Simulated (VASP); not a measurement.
# GdZn: single point with LDA+U

Crystal: GdZn.

```
CELL_PARAMETERS angstrom
3.61800 0.00000 0.00000
0.00000 3.61800 0.00000
0.00000 0.00000 3.61800
ATOMIC_POSITIONS crystal
Gd 0.00000 0.00000 0.00000
Zn 0.50000 0.50000 0.50000
```

```json
{
  "Program": "VASP 6.6.1",
  "Task": "single point",
  "Functional": "LDA",
  "Potentials or basis": "VASP PAW PBE potentials, release 64 (Gd, Zn)",
  "Cutoff": "520 eV",
  "k mesh": "11 × 11 × 11",
  "Occupations": "fermi-dirac, width 0.05 eV",
  "Spin": "collinear spin, ferromagnetic start",
  "Starting moments": "[7.0, 0.0] μB",
  "Hubbard terms": "Gd f U = 6.0 eV",
  "Dipole correction": "no",
  "Further INCAR settings": "ALGO = Normal; EDIFF = 1e-07; NBANDS = 26"
}
```

```yaml
Pressure: -5.6 GPa
Net_moment: 7.61 μB per cell
Site_moments: Gd +7.07; Zn +0.02 μB
Valence_electrons_inside_the_program's_atomic_spheres: Gd 15.14; Zn 10.79
```

Levels at points of the mesh, in eV from the Fermi level:
Spin up:
```tsv
k point	band 17	band 18	band 19	band 20	band 21	band 22
(0.00, 0.00, 0.00)	-6.98	-0.52	-0.52	4.03	4.03	4.03
```
Spin down:
```
           k point  band 7  band 8  band 9  band 10  band 11  band 12  band 13  band 14  band 15  band 16
(0.00, 0.00, 0.00)   -6.97   -6.97   -6.97    -6.73     0.30     0.30     2.63     2.63     2.63     2.79
```

Eigenvalues of the final occupation matrices:
| site | spin | trace | eigenvalues |
| --- | --- | --- | --- |
| site 1 f | 1 | 6.93 | 0.99 0.99 0.99 0.99 0.99 0.99 0.99 |
| site 1 f | 2 | 0.01 | 0.00 0.00 0.00 0.00 0.00 0.00 0.00 |

Wall time 4.6 min on 1 thread of Oxide Virtual Turin-like Processor, with other jobs on the host, peak memory 0.21 GiB.

Caveat: the PAW data sets were made with another functional, which shifts forces and pressure a little; spin-orbit coupling is left out, which moves the levels of the heavy elements. The state reached can hang on the start; a lower one may exist.
